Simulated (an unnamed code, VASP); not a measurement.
# Ga2O3 (C2/m) in two plane-wave programs

One calculation is typed for both programs; each brings its own data sets. How far apart do they land? The cell is taken from a series of runs on this material, whose earlier steps may have relaxed, scaled, displaced or heated it; both programs get it as it stands.

Method: plane waves, with VASP 6.6.1 beside it; r2SCAN, in the unnamed code.

### Step 1. Starting point

The cell holds 120 atoms: 48 Ga and 72 O. Cell: a = 12.253 Å, b = 9.117 Å, c = 11.616 Å, α = 90.0°, β = 103.8°, γ = 90.0°.

### Step 2. The unnamed code: single point, r2SCAN

The unnamed code runs on its PAW soft_1 files.

With cell and atoms fixed, the geometry can't cause a difference; cores, projectors, grids and the points listed under the comparison can.

File input.yaml:

```yaml
crystal:
  lattice:
    - [12.2531908311, 0.0, -0.0052300931]
    - [0.0, 9.1168828725, 0.0]
    - [-2.7669245884, 0.0, 11.2819048424]
  atoms:
    - { symbol: Ga, position: [0.3412914738, 0.0, 0.3427727843] }
    - { symbol: Ga, position: [0.8412914738, 0.1666666667, 0.3427727843] }
    - { symbol: Ga, position: [0.1587085262, 0.1666666667, 0.1572272157] }
    - { symbol: Ga, position: [0.6587085262, 0.0, 0.1572272157] }
    - { symbol: Ga, position: [0.4094760976, 0.1666666667, 0.102596351] }
    - { symbol: Ga, position: [0.9094760976, 0.0, 0.102596351] }
    - { symbol: Ga, position: [0.0905239024, 0.0, 0.397403649] }
    - { symbol: Ga, position: [0.5905239024, 0.1666666667, 0.397403649] }
    - { symbol: O, position: [0.0037459962, 0.1666666667, 0.3719018472] }
    - { symbol: O, position: [0.5037459962, 0.0, 0.3719018472] }
    - { symbol: O, position: [0.4962540038, 0.0, 0.1280981528] }
    - { symbol: O, position: [0.9962540038, 0.1666666667, 0.1280981528] }
    - { symbol: O, position: [0.3266685284, 0.1666666667, 0.2182381241] }
    - { symbol: O, position: [0.8266685284, 0.0, 0.2182381241] }
    - { symbol: O, position: [0.1733314716, 0.0, 0.2817618759] }
    - { symbol: O, position: [0.6733314716, 0.1666666667, 0.2817618759] }
    - { symbol: O, position: [0.1641900411, 0.0, 0.054559231] }
    - { symbol: O, position: [0.6641900411, 0.1666666667, 0.054559231] }
    - { symbol: O, position: [0.3358099589, 0.1666666667, 0.445440769] }
    - { symbol: O, position: [0.8358099589, 0.0, 0.445440769] }
    - { symbol: Ga, position: [0.3412914738, 0.0, 0.8427727843] }
    - { symbol: Ga, position: [0.8412914738, 0.1666666667, 0.8427727843] }
    - { symbol: Ga, position: [0.1587085262, 0.1666666667, 0.6572272157] }
    - { symbol: Ga, position: [0.6587085262, 0.0, 0.6572272157] }
    - { symbol: Ga, position: [0.4094760976, 0.1666666667, 0.602596351] }
    - { symbol: Ga, position: [0.9094760976, 0.0, 0.602596351] }
    - { symbol: Ga, position: [0.0905239024, 0.0, 0.897403649] }
    - { symbol: Ga, position: [0.5905239024, 0.1666666667, 0.897403649] }
    - { symbol: O, position: [0.0037459962, 0.1666666667, 0.8719018472] }
    - { symbol: O, position: [0.5037459962, 0.0, 0.8719018472] }
[... 84 atom lines left out ...]
    - { symbol: O, position: [0.1733314716, 0.6666666667, 0.7817618759] }
    - { symbol: O, position: [0.6733314716, 0.8333333333, 0.7817618759] }
    - { symbol: O, position: [0.1641900411, 0.6666666667, 0.554559231] }
    - { symbol: O, position: [0.6641900411, 0.8333333333, 0.554559231] }
    - { symbol: O, position: [0.3358099589, 0.8333333333, 0.945440769] }
    - { symbol: O, position: [0.8358099589, 0.6666666667, 0.945440769] }
basis:
  ecutwfc: 500
  xc_grid: 2
hamiltonian:
  xc: r2scan
  pseudopotentials: { kind: paw, paw: { folder: soft_1 } }
kpoints:
  mp_grid: { grid: [1, 1, 1], shift: [0.25, 0.25, 0.25] }
scf:
  occupations: { method: fermi_dirac, width: 0.01 }
  max_iter: 80
```

Launch:

```sh
$ dft run input.yaml --threads 32 --pin off --max-ram 56524MiB --backend cuda --events-out ev --progress --plain --runs-dir out --max-vram 78GiB
```

Output:

```text
Engine: dft, aarch64-unknown-linux-gnu
[...]
Pseudopotential: Ga, paw, valence charge 13, recommended cutoff 500 eV (meta_gga), soft_1/Ga.paw
Pseudopotential: O, paw, valence charge 6, recommended cutoff 500 eV (meta_gga), soft_1/O.paw
Functional definition: r2SCAN
[...]
Crystal: 120 atoms, lattice volume = 1260.180 Å³
Basis set: ecut = 500 eV, 32007 PW (Γ), exchange–correlation on 180×144×180 points (8 copies of the dense FFT grid, shifted against one another)
Bands: 648, of which v1, the nominal top of the filled ones, is band 528 counted from 1 (527 counted from 0)
[...]
k-points: 1
[...]
Functional: x = r2scan, c = r2scan; τ floored in thin density (d = 2e-4 eV/Å³)
[...]
SCF iter   2: F=—  HF=-222938.623999 eV  |F-HF|=—  |Δ(HF+E_count)|=    2.09e1  Δρ=6.09e-2  dr2=2.17e1  dr2_τ=8.07e-1  ethr=3.10e-3  ⟨swp⟩=2.0  Hψ=1271  notcnv=0  defer=116
[...]
automatic band count: iteration 3 solves 612 bands in place of 648: the levels show a gap, and the empty bands left out lie too high to hold charge; the band table lists the bands solved (type scf.n_e [...]
[...]
SCF iter   9: F=—  HF=-222934.473107 eV  |F-HF|=—  |Δ(HF+E_count)|=   4.10e-7  Δρ=1.22e-5  dr2=1.36e-6  dr2_τ=1.10e-7  ethr=3.13e-9  ⟨swp⟩=2.0  Hψ=1060  notcnv=0  defer=80
SCF iter  10: F=-222934.473107 eV  HF=-222934.473108 eV  |F-HF|=5.93e-7  |Δ(HF+E_count)|=   2.77e-7  Δρ=6.37e-6  dr2=3.57e-7  dr2_τ=2.98e-8  ethr=9.47e-11  ⟨swp⟩=3.0  Hψ=1522  notcnv=0
SCF 1 converged in 10 iterations: F = -222934.473107 eV  dr2 = 3.57e-7
[...]
SCF converged after 10 iterations
Free energy (F): -222934.473107 eV
[...]
Fermi energy:    9.592179 eV
--- Per-component energies (eV) ---
[...]
```

Wall time 2.5 s (1 × NVIDIA GB200 (shared by up to 2 runs) with 32 threads of Arm Neoverse V2, shared host); peak memory 1.5 GiB.

### Step 3. VASP: single point, r2SCAN

The same cell, functional, mesh and smearing now go to VASP, with its own data sets.

Lines of VASP's logs that name or quote its potential files are left out.

File INCAR:

```
SYSTEM = Ga2O3
PREC = Accurate
ENCUT = 580
EDIFF = 1E-06
NELM = 120
ISMEAR = -1
SIGMA = 0.01
LREAL = Auto
ALGO = Normal
METAGGA = R2SCAN
LASPH = .TRUE.
NBANDS = 624
LORBIT = 11
LWAVE = .FALSE.
LCHARG = .FALSE.
ISIF = 2
ISYM = 2
GGA_COMPAT = .FALSE.
EFERMI = MIDGAP
LMIXTAU = .TRUE.
NCORE = 4
```

File POSCAR:

```
Ga2O3
1.0
   12.2531908311      0.0000000000     -0.0052300931
    0.0000000000      9.1168828725      0.0000000000
   -2.7669245884      0.0000000000     11.2819048424
Ga O
48 72
Direct
    0.3412914738      0.0000000000      0.3427727843
    0.8412914738      0.1666666667      0.3427727843
    0.1587085262      0.1666666667      0.1572272157
    0.6587085262      0.0000000000      0.1572272157
    0.4094760976      0.1666666667      0.1025963510
    0.9094760976      0.0000000000      0.1025963510
    0.0905239024      0.0000000000      0.3974036490
    0.5905239024      0.1666666667      0.3974036490
    0.3412914738      0.0000000000      0.8427727843
    0.8412914738      0.1666666667      0.8427727843
    0.1587085262      0.1666666667      0.6572272157
    0.6587085262      0.0000000000      0.6572272157
    0.4094760976      0.1666666667      0.6025963510
    0.9094760976      0.0000000000      0.6025963510
    0.0905239024      0.0000000000      0.8974036490
    0.5905239024      0.1666666667      0.8974036490
    0.3412914738      0.3333333333      0.3427727843
    0.8412914738      0.5000000000      0.3427727843
    0.1587085262      0.5000000000      0.1572272157
    0.6587085262      0.3333333333      0.1572272157
    0.4094760976      0.5000000000      0.1025963510
    0.9094760976      0.3333333333      0.1025963510
    0.0905239024      0.3333333333      0.3974036490
    0.5905239024      0.5000000000      0.3974036490
    0.3412914738      0.3333333333      0.8427727843
    0.8412914738      0.5000000000      0.8427727843
    0.1587085262      0.5000000000      0.6572272157
    0.6587085262      0.3333333333      0.6572272157
    0.4094760976      0.5000000000      0.6025963510
    0.9094760976      0.3333333333      0.6025963510
[... 84 atom lines left out ...]
    0.1733314716      0.6666666667      0.7817618759
    0.6733314716      0.8333333333      0.7817618759
    0.1641900411      0.6666666667      0.5545592310
    0.6641900411      0.8333333333      0.5545592310
    0.3358099589      0.8333333333      0.9454407690
    0.8358099589      0.6666666667      0.9454407690
```

File KPOINTS:

```
Points of the shifted mesh
1
Reciprocal
 0.2500000000  0.2500000000  0.2500000000 1
```

The projector-augmented-wave data sets are Ga_d and O (PBE family, release 64).

Launch:

```sh
$ mpirun -np 16 vasp_std
```

Output:

```text
[banner, memory and clock lines left out]
running   16 mpi-ranks, on    1 nodes
[...]
|                                                                             |
|               ----> ADVICE to this user running VASP <----                  |
|                                                                             |
|     You enforced a specific xc type in the INCAR file but a different       |
|     [... a line on the potential file left out ...]
|     I HOPE YOU KNOW WHAT YOU ARE DOING!                                     |
|                                                                             |

 LDA part: xc-table for (None), standard interpolation
 POSCAR, INCAR and KPOINTS ok, starting setup
[...]
entering main loop
       N       E                     dE             d eps       ncg     rms          rms(c)
DAV:   1     0.256190406323E+05    0.25619E+05   -0.37549E+05  1248   0.341E+03
DAV:   2     0.519583148755E+04   -0.20423E+05   -0.19341E+05  1248   0.101E+03
DAV:   3    -0.689993760803E+03   -0.58858E+04   -0.55479E+04  1552   0.378E+02
DAV:   4    -0.148204020919E+04   -0.79205E+03   -0.77403E+03  1472   0.143E+02
[...]
DAV:  42    -0.122954365203E+04   -0.42794E-05   -0.43306E-06  1104   0.167E-02    0.175E-02
DAV:  43    -0.122954366320E+04   -0.11169E-04   -0.26609E-06   856   0.100E-02    0.170E-02
DAV:  44    -0.122954366388E+04   -0.68560E-06   -0.63785E-07   672   0.832E-03
   1 F= -.12295437E+04 E0= -.12295437E+04  d E =0.000000E+00
```

From OUTCAR (step 3):

```text
  FREE ENERGIE OF THE ION-ELECTRON SYSTEM (eV)
  ---------------------------------------------------
  free  energy   TOTEN  =     -1229.5436638842 eV

  energy  without entropy=    -1229.5436638842  energy(sigma->0) =    -1229.54366388
```

The run ends at a pressure of 1.42 GPa, with forces up to 0.084 eV/Å.

### Step 4. Comparison

Known differences besides the potentials themselves: VASP keeps PBE cores, the unnamed code makes them for the functional; the cutoff is 500 eV in the unnamed code and 580 eV in VASP (PREC = Accurate, projectors in real space). Total energies have different zeros and are not compared.

Both answers:

| quantity | unnamed code | VASP | difference |
| --- | --- | --- | --- |
| gap on the k mesh (eV) | 3.955 | 3.929 | +0.025 |

A gap on the mesh is an upper bound, since the band edges may lie between its points.

### Step 5. Results

```json
{
 "difference in gap on the k mesh (single point, r2SCAN)": "0.025 eV"
}
```

The difference in gap on the k mesh is 0.025 eV (single point, r2SCAN), within the 0.08 eV picked in this series as the mark of a large difference. How closely two codes agree says nothing of how well the functional describes the real material.

[Lines on the potential files, build, host, timing and source positions are cut from VASP's logs without a mark.]

[Logs are printed without paths, hosts, clocks, repeated set-up lines and the standing remarks that a program may print on its own settings, such as how far it seeks lower states.]

[Hosts, paths, dates, database ids (printed as entryN), source tags and the programs' standing remarks are cut or masked in the printed files.]

[VASP runs that did not converge can be left out without a line of their own.]
